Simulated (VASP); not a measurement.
# Si (P3m1) in VASP: a series of runs

Runs on Si. Level: r2SCAN. Tasks: single point.

Program: VASP 6.6.1. These are calculated values, not measurements. Logs are shortened: lines on timing, memory, paths and dates and some standing lists are left out, and cuts for length are marked.

**1. The cell of the first run**

The structure is trigonal, space group P3m1 (No. 156). Conventional cell: a = 3.832 Å, b = 3.832 Å, c = 6.342 Å, α = 90.00°, β = 90.00°, γ = 120.00°. Within 3.0 Å of Si (site symmetry 3m) lie 4 Si at 2.24 to 2.82 Å. Within 3.1 Å of Si (site symmetry 3m) lie 4 Si at 2.35 to 2.37 Å. Within 3.1 Å of Si (site symmetry 3m) lie 4 Si at 2.35 to 2.82 Å. Within 3.0 Å of Si (site symmetry 3m) lie 4 Si at 2.24 to 2.37 Å.

**2. Single point, r2SCAN (atom 1 (Si) moved -0.450 Å along Cartesian [0 0 1])**

Contents of POSCAR:

```
Si
1.0
    3.8319083582      0.0000000000      0.0000000000
   -1.9159541791      3.3185299832      0.0000000000
    0.0000000000      0.0000000000      6.3418199288
Si
4
Direct
    0.3333333333      0.6666666667     -0.0078666708
    0.6666666667      0.3333333333      0.5630908785
    0.3333333333      0.6666666667      0.4369091215
    0.6666666667      0.3333333333      0.9369091215
```

Contents of INCAR.step1:

```
SYSTEM = Si
ALGO = Normal ; EDIFF = 1E-4
ENCUT = 520 ; GGA = PE
ISMEAR = 0 ; LASPH = .TRUE.
LCHARG = .FALSE. ; LREAL = .FALSE.
LWAVE = .TRUE. ; NBANDS = 16
NELM = 80 ; PREC = Accurate
SIGMA = 0.05
```

Contents of INCAR.step2:

```
SYSTEM = Si
ALGO = Normal ; EDIFF = 1E-6
ENCUT = 520 ; ISIF = 2
ISMEAR = 0 ; ISTART = 1
LASPH = .TRUE. ; LCHARG = .TRUE.
LELF = .TRUE. ; LMIXTAU = .TRUE.
LREAL = .FALSE. ; LVHAR = .TRUE.
LWAVE = .FALSE. ; METAGGA = R2SCAN
NBANDS = 16 ; NELM = 80
PREC = Accurate ; SIGMA = 0.05
```

Contents of KPOINTS:

```
k-points
0
G
  12 12 4
  0 0 0
```

Potentials or basis: VASP PAW PBE potentials, release 64 (Si).

Run with:

```console
> cat potpaw_PBE.64/Si/POTCAR > POTCAR
> cp INCAR.step1 INCAR
> mpirun -np 1 vasp_std > vasp.out
> cp INCAR.step2 INCAR
> mpirun -np 1 vasp_std > vasp.out
```

OUTCAR:

```text
SYSTEM = Si
   EDIFF = 1E-6
   ENCUT = 520
   ISIF = 2
   ISMEAR = 0
   ISTART = 1
   LASPH = .TRUE.
   LREAL = .FALSE.
   METAGGA = R2SCAN
   NELM = 80
   PREC = Accurate

 ion  position               nearest neighbor table
   1  0.333  0.667  0.992-   4 2.24   4 2.24   4 2.24   3 2.82
   2  0.667  0.333  0.563-   3 2.35   3 2.35   3 2.35   4 2.37
   3  0.333  0.667  0.437-   2 2.35   2 2.35   2 2.35   1 2.82
   4  0.667  0.333  0.937-   1 2.24   1 2.24   1 2.24   2 2.37

  LATTYP: Found a hexagonal cell.
 ALAT       =     3.8319083582
 C/A-ratio  =     1.6550030262

  Lattice vectors:

 A1 = (   3.8319083582,   0.0000000000,   0.0000000000)
 A2 = (  -1.9159541791,   3.3185299832,   0.0000000000)
 A3 = (   0.0000000000,   0.0000000000,   6.3418199288)

Analysis of symmetry for initial positions (statically):
=====================================================================
 Subroutine PRICEL returns:
 Original cell was already a primitive cell.

 Routine SETGRP: Setting up the symmetry group for a
 hexagonal supercell.

 Subroutine GETGRP returns: Found  6 space group operations
 (whereof  6 operations were pure point group operations)
 out of a pool of 24 trial point group operations.

The static configuration has the point symmetry C_3v.

Analysis of symmetry for dynamics (positions and initial velocities):
=====================================================================
 Subroutine PRICEL returns:
 Original cell was already a primitive cell.

 Routine SETGRP: Setting up the symmetry group for a
 hexagonal supercell.

 Subroutine GETGRP returns: Found  6 space group operations
 (whereof  6 operations were pure point group operations)
 out of a pool of 24 trial point group operations.

The dynamic configuration has the point symmetry C_3v.

 Subroutine INISYM returns: Found  6 space group operations
 (whereof  6 operations are pure point group operations),
 and found     1 'primitive' translations

----------------------------------------------------------------------------------------

                                     Primitive cell

  volume of cell :      80.6445

  direct lattice vectors                    reciprocal lattice vectors
     3.831908358  0.000000000  0.000000000     0.260966575  0.150669122  0.000000000
    -1.915954179  3.318529983  0.000000000     0.000000000  0.301338245  0.000000000
     0.000000000  0.000000000  6.341819929     0.000000000  0.000000000  0.157683443

  length of vectors
     3.831908358  3.831908358  6.341819929     0.301338245  0.301338245  0.157683443

  position of ions in fractional coordinates (direct lattice)
     0.333333333  0.666666667  0.992133329
     0.666666667  0.333333333  0.563090878
     0.333333333  0.666666667  0.436909122
     0.666666667  0.333333333  0.936909122

  ion indices of the primitive-cell ions
   primitive index   ion index
                 1           1
                 2           2
                 3           3
                 4           4

----------------------------------------------------------------------------------------

 KPOINTS: k-points

Automatic generation of k-mesh.
 Grid dimensions read from file:
 generate k-points for:   12   12    4

 Generating k-lattice:

  Cartesian coordinates                     Fractional coordinates (reciprocal lattice)
     0.021747215  0.012555760  0.000000000     0.083333333  0.000000000  0.000000000
     0.000000000  0.025111520  0.000000000     0.000000000  0.083333333  0.000000000
     0.000000000  0.000000000  0.039420861     0.000000000  0.000000000  0.250000000

  Length of vectors
     0.025111520  0.025111520  0.039420861

  Shift w.r.t. Gamma in fractional coordinates (k-lattice)
     0.000000000  0.000000000  0.000000000

 Subroutine IBZKPT returns following result:
 ===========================================

 Found     69 irreducible k-points:

 Following reciprocal coordinates:
            Coordinates               Weight
  0.000000  0.000000  0.000000      1.000000
  0.083333  0.000000  0.000000      6.000000
  0.166667 -0.000000  0.000000      6.000000
  0.250000  0.000000  0.000000      6.000000
  0.333333 -0.000000  0.000000      6.000000
  0.416667  0.000000  0.000000      6.000000
[... 16 lines left out ...]
  0.166667 -0.000000  0.250000      6.000000
  0.000000  0.166667  0.250000      6.000000
 [... further k-points ...]
   k-points           NKPTS =     69   k-points in BZ     NKDIM =     69   number of bands    NBANDS=     16
   number of dos      NEDOS =    301   number of ions     NIONS =      4
   total plane-waves  NPLWV =  37632
   dimension x,y,z NGX =    28 NGY =   28 NGZ =   48
   dimension x,y,z NGXF=    56 NGYF=   56 NGZF=   96
   ions per type =               4
   NGX,Y,Z   is equivalent  to a cutoff of  12.15, 12.15, 12.58 a.u.
   NGXF,Y,Z  is equivalent  to a cutoff of  24.30, 24.30, 25.17 a.u.
 SYSTEM =  Si
   PREC   = accura    normal or accurate (medium, high low for compatibility)
[... 59 lines left out ...]
 cond. band min:       6.3022748916   @ k =   0.0000   0.4167   0.2500
 fundamental gap:      0.0881352622
 Fermi energy:         6.2289332645

 k-point     1 :       0.0000    0.0000    0.0000
  band No.  band energies     occupation
      1      -7.1443      2.00000
      2      -4.6600      2.00000
      3      -0.8641      2.00000
      4       3.6623      2.00000
      5       3.6623      2.00000
      6       5.6829      2.00000
[... 8 lines left out ...]
     15      10.0728      0.00000
     16      12.4928      0.00000

 k-point     2 :       0.0833    0.0000    0.0000
  band No.  band energies     occupation
      1      -7.0581      2.00000
      2      -4.5731      2.00000
      3      -0.8085      2.00000
      4       2.9873      2.00000
      5       3.5007      2.00000
      6       5.0535      2.00000
[... 8 lines left out ...]
     15      10.6235      0.00000
     16      11.8479      0.00000

 k-point     3 :       0.1667   -0.0000    0.0000
  band No.  band energies     occupation
      1      -6.8014      2.00000
      2      -4.3144      2.00000
      3      -0.6805      2.00000
      4       1.7706      2.00000
      5       3.1327      2.00000
      6       3.8186      2.00000
[... 8 lines left out ...]
     15      11.0231      0.00000
     16      12.0999      0.00000

 k-point     4 :       0.2500    0.0000    0.0000
  band No.  band energies     occupation
      1      -6.3819      2.00000
      2      -3.8908      2.00000
      3      -0.7449      2.00000
      4       0.8099      2.00000
      5       2.4860      2.00000
      6       2.7354      2.00000
[... 8 lines left out ...]
     15      11.5421      0.00000
     16      12.8865      0.00000

 k-point     5 :       0.3333   -0.0000    0.0000
  band No.  band energies     occupation
      1      -5.8200      2.00000
      2      -3.3210      2.00000
      3      -1.5138      2.00000
      4       0.6423      2.00000
      5       1.3400      2.00000
      6       2.4104      2.00000
[... 8 lines left out ...]
     15      12.6136      0.00000
     16      12.8476      0.00000

 k-point     6 :       0.4167    0.0000    0.0000
  band No.  band energies     occupation
      1      -5.1851      2.00000
      2      -2.6798      2.00000
      3      -2.4689      2.00000
      4      -0.0311      2.00000
      5       1.3301      2.00000
      6       2.2029      2.00000
[... 8 lines left out ...]
     15      13.2012      0.00000
     16      14.0042      0.00000
[... 267 lines left out ...]
 k-point    21 :       0.0833    0.0000    0.2500
  band No.  band energies     occupation
      1      -6.9238      2.00000
      2      -5.0017      2.00000
      3       0.0631      2.00000
      4       3.0719      2.00000
      5       3.5735      2.00000
      6       4.5208      2.00000
[... 8 lines left out ...]
     15      10.9383      0.00000
     16      12.7656      0.00000

 k-point    22 :       0.0000    0.0833    0.2500
  band No.  band energies     occupation
      1      -6.9238      2.00000
      2      -5.0017      2.00000
      3       0.0630      2.00000
      4       3.0752      2.00000
      5       3.5725      2.00000
      6       4.5052      2.00000
[... 8 lines left out ...]
     15      11.0574      0.00000
     16      12.7812      0.00000

 k-point    23 :       0.1667   -0.0000    0.2500
  band No.  band energies     occupation
      1      -6.6676      2.00000
      2      -4.7449      2.00000
      3       0.1402      2.00000
      4       1.9055      2.00000
      5       3.2098      2.00000
      6       3.4494      2.00000
[... 8 lines left out ...]
     15      11.4276      0.00000
     16      12.7287      0.00000

 k-point    24 :       0.0000    0.1667    0.2500
  band No.  band energies     occupation
      1      -6.6676      2.00000
      2      -4.7449      2.00000
      3       0.1385      2.00000
      4       1.9185      2.00000
      5       3.2088      2.00000
      6       3.4212      2.00000
[... 8 lines left out ...]
     15      11.8133      0.00000
     16      12.5249      0.00000

 [... further k-points ...]
[... 5 lines left out ...]
  --------------------------------------------------------------------------------------
  -------------------------------------------------------------------------------------
  Total        2.4538027      2.4538027     -1.5824757     -0.0000000      0.0000000      0.0000000
  in kB       48.7500942     48.7500942    -31.4393007     -0.0000000      0.0000000      0.0000000
  external PRESSURE =      22.0202959 kB  Pullay stress =       0.0000000 kB

 VOLUME and BASIS-vectors are now :
 -----------------------------------------------------------------------------
  energy-cutoff  :      520.00
  volume of cell :       80.64
      direct lattice vectors                 reciprocal lattice vectors
     3.831908358  0.000000000  0.000000000     0.260966575  0.150669122  0.000000000
    -1.915954179  3.318529983  0.000000000     0.000000000  0.301338245  0.000000000
     0.000000000  0.000000000  6.341819929     0.000000000  0.000000000  0.157683443

 POSITION                                       TOTAL-FORCE (eV/Angst)
 -----------------------------------------------------------------------------------
     -0.00000      2.21235      6.29193         0.000000      0.000000      3.227505
      1.91595      1.10618      3.57102         0.000000      0.000000     -0.801988
     -0.00000      2.21235      2.77080        -0.000000     -0.000000     -1.234942
      1.91595      1.10618      5.94171        -0.000000      0.000000     -1.190575
 -----------------------------------------------------------------------------------
    total drift:                               -0.000001      0.000000     -0.000303

  FREE ENERGIE OF THE ION-ELECTRON SYSTEM (eV)
  ---------------------------------------------------
  free  energy   TOTEN  =       -34.0686030036 eV

  energy  without entropy=      -34.0682128537  energy(sigma->0) =      -34.06840793
```

Run time: 2 min. Hardware: 1 thread of Intel Xeon 6975P-C (Granite Rapids), shared host; peak memory 0.22 GiB.

What came out:

```
Free energy            : -34.0686 eV
Pressure               : 2.2 GPa
Largest force          : 3.228 eV/Å
Band gap on the k mesh : zero (bands 8 and 9 overlap by 0.44 eV)
```

Forces on the atoms (eV/Å):
```
Si   0.000  0.000  3.228
Si   0.000  0.000 -0.802
Si   0.000  0.000 -1.235
Si   0.000  0.000 -1.191
```

Caveat: the cell differs from its parent crystal (atom 1 (Si) moved -0.450 Å along Cartesian [0 0 1]); semilocal functionals underestimate gaps, so a narrow gap can read as zero; the PAW data sets were made with another functional, which shifts forces and pressure a little.

**3. Single point, r2SCAN (atom 1 (Si) moved +0.360 Å along Cartesian [0 0 1])**

Changes to POSCAR since step 2:

```diff
@@ -8,3 +8,3 @@
 Direct
-    0.3333333333      0.6666666667     -0.0078666708
+    0.3333333333      0.6666666667      0.1198569179
     0.6666666667      0.3333333333      0.5630908785
```

Contents of INCAR.step1:

```
SYSTEM = Si
PREC     = Accurate       ! precision mode
ENCUT    = 520            ! plane-wave cutoff, eV
ISMEAR   = 0              ! smearing method
SIGMA    = 0.05           ! smearing width, eV
LREAL    = .False.        ! projectors in reciprocal space
LASPH    = .True.         ! aspherical terms in the spheres
NELM     = 80             ! most SCF steps
NBANDS   = 16             ! bands
GGA      = PE             ! functional
ALGO     = Normal         ! electronic algorithm
EDIFF    = 1E-4           ! SCF threshold, eV
LWAVE    = .True.         ! write WAVECAR
LCHARG   = .False.        ! write CHGCAR
```

Contents of INCAR.step2:

```
SYSTEM = Si
PREC     = Accurate       ! precision mode
ENCUT    = 520            ! plane-wave cutoff, eV
EDIFF    = 1E-6           ! SCF threshold, eV
ISMEAR   = 0              ! smearing method
SIGMA    = 0.05           ! smearing width, eV
LREAL    = .False.        ! projectors in reciprocal space
LASPH    = .True.         ! aspherical terms in the spheres
NELM     = 80             ! most SCF steps
ALGO     = Normal         ! electronic algorithm
ISIF     = 2              ! what is computed and relaxed
LWAVE    = .False.        ! write WAVECAR
LCHARG   = .False.        ! write CHGCAR
METAGGA  = R2SCAN         ! meta-GGA
LMIXTAU  = .True.       
NBANDS   = 16             ! bands
ISTART   = 1
```

Contents of KPOINTS:

```
regular mesh
0
Gamma
  12 12 4
  0 0 0
```

Potentials or basis: VASP PAW PBE potentials, release 64 (Si).

Run with:

```console
> cat potpaw_PBE.64/Si/POTCAR > POTCAR
> cp INCAR.step1 INCAR
> mpirun -np 1 vasp_std > vasp.out
> cp INCAR.step2 INCAR
> mpirun -np 1 vasp_std > vasp.out
```

Run time: 1.8 min. Hardware: 1 thread of Intel Xeon 6975P-C (Granite Rapids), shared host; peak memory 0.22 GiB.

The run converged. Its results:

- Free energy: -33.7156 eV
- Pressure: 3.3 GPa
- Largest force: 8.536 eV/Å
- Band gap on the k mesh: zero (bands 8 and 9 overlap by 0.47 eV)

Forces in eV/Å, atoms in the order of the input:
```
Si   0.000  0.000 -8.536
Si   0.000  0.000  0.604
Si   0.000  0.000  5.672
Si   0.000  0.000  2.259
```

Stress tensor (GPa, compression positive):
```
-3.11  0.00  0.00
 0.00 -3.11  0.00
 0.00  0.00 16.19
```

Levels at points of the mesh, in eV from the Fermi level:
```csv
k point,band 5,band 6,band 7,band 8,band 9,band 10,band 11,band 12
"(0.00, 0.00, 0.00)",-2.28,-1.86,0.28,0.28,0.96,1.27,1.27,2.45
"(0.50, 0.00, 0.00)",-5.61,-4.13,-3.86,-1.31,0.13,1.91,1.98,2.48
"(0.00, 0.00, 0.50)",-2.04,-2.04,-0.58,-0.58,1.21,2.27,2.27,2.61
"(0.50, 0.00, 0.50)",-3.75,-3.58,-3.06,-2.15,0.01,0.59,1.24,2.29
```

Caveat: the cell differs from its parent crystal (atom 1 (Si) moved +0.360 Å along Cartesian [0 0 1]); semilocal functionals underestimate gaps, so a narrow gap can read as zero; the PAW data sets were made with another functional, which shifts forces and pressure a little.

**4. Single point, r2SCAN (atom 1 (Si) moved +0.450 Å along Cartesian [0 0 1])**

Changes to POSCAR since step 3:

```diff
@@ -8,3 +8,3 @@
 Direct
-    0.3333333333      0.6666666667      0.1198569179
+    0.3333333333      0.6666666667      0.1340484278
     0.6666666667      0.3333333333      0.5630908785
```

Contents of INCAR.step1:

```
ALGO = Normal ; EDIFF = 1E-4
ENCUT = 520 ; GGA = PE
ISMEAR = 0 ; LASPH = T
LCHARG = F ; LREAL = F
LWAVE = T ; NBANDS = 16
NELM = 80 ; PREC = Accurate
SIGMA = 0.05
```

Contents of INCAR.step2:

```
ALGO = Normal ; EDIFF = 1E-6
ENCUT = 520 ; ISIF = 2
ISMEAR = 0 ; ISTART = 1
LASPH = T ; LCHARG = F
LMIXTAU = T ; LREAL = F
LWAVE = F ; METAGGA = R2SCAN
NBANDS = 16 ; NELM = 80
PREC = Accurate ; SIGMA = 0.05
```

Contents of KPOINTS:

```
k-points
0
Gamma
  12 12 4
```

Run with:

```console
> cat potpaw_PBE.64/Si/POTCAR > POTCAR
> cp INCAR.step1 INCAR
> mpirun -np 1 vasp_std > vasp.out
> cp INCAR.step2 INCAR
> mpirun -np 1 vasp_std > vasp.out
```

It took 1.7 min on 1 thread of Intel Xeon 6975P-C (Granite Rapids), shared host; peak memory 0.22 GiB.

Results (log left out):

```yaml
Free_energy: -32.7948 eV
Pressure: 6.0 GPa
Largest_force: 11.981 eV/Å
Band_gap_on_the_k_mesh: zero (bands 8 and 9 overlap by 0.83 eV)
```

Forces on the atoms (eV/Å):
```
Si    0.000   0.000 -11.981
Si    0.000   0.000   0.796
Si    0.000   0.000   8.601
Si    0.000   0.000   2.584
```

Stress tensor (GPa, compression positive):
```
-3.56  0.00  0.00
 0.00 -3.56  0.00
 0.00  0.00 25.23
```

Levels at points of the mesh, in eV from the Fermi level:
```
           k point  band 4  band 5  band 6  band 7  band 8  band 9  band 10  band 11  band 12  band 13
(0.00, 0.00, 0.00)   -2.29   -2.29   -1.94    0.57    0.57    1.05     1.25     1.25     2.54     3.94
(0.50, 0.00, 0.00)   -6.36   -5.45   -4.12   -3.86   -1.01    0.19     1.84     1.86     2.65     4.83
(0.00, 0.00, 0.50)   -4.90   -2.10   -2.10   -0.33   -0.33    1.21     2.28     2.28     2.92     3.40
(0.50, 0.00, 0.50)   -7.21   -3.73   -3.62   -2.93   -1.88   -0.08     0.62     1.31     2.59     4.30
```

Caveat: the cell differs from its parent crystal (atom 1 (Si) moved +0.450 Å along Cartesian [0 0 1]); the PAW data sets were made with another functional, which shifts forces and pressure a little.

**5. Summary**

```csv
cell,gap on the mesh (eV),pressure (GPa),largest force (eV/Å)
"as given, atomic positions A",none,2.2,3.23
"as given, atomic positions B",none,3.3,8.54
"as given, atomic positions C",none,6.0,11.98
```

Alike in all rows: task single point; level r2SCAN; potentials or basis VASP PAW PBE potentials, release 64 (Si); no spin polarisation; k mesh 12 × 12 × 4; cutoff (eV) 520; smearing gaussian 0.05 eV.

Caveats: the PAW data sets were made with another functional, which shifts forces and pressure a little; semilocal functionals underestimate gaps, so a narrow gap can read as zero (at least some runs).

Absolute energies hang on the potentials; compare differences alone.
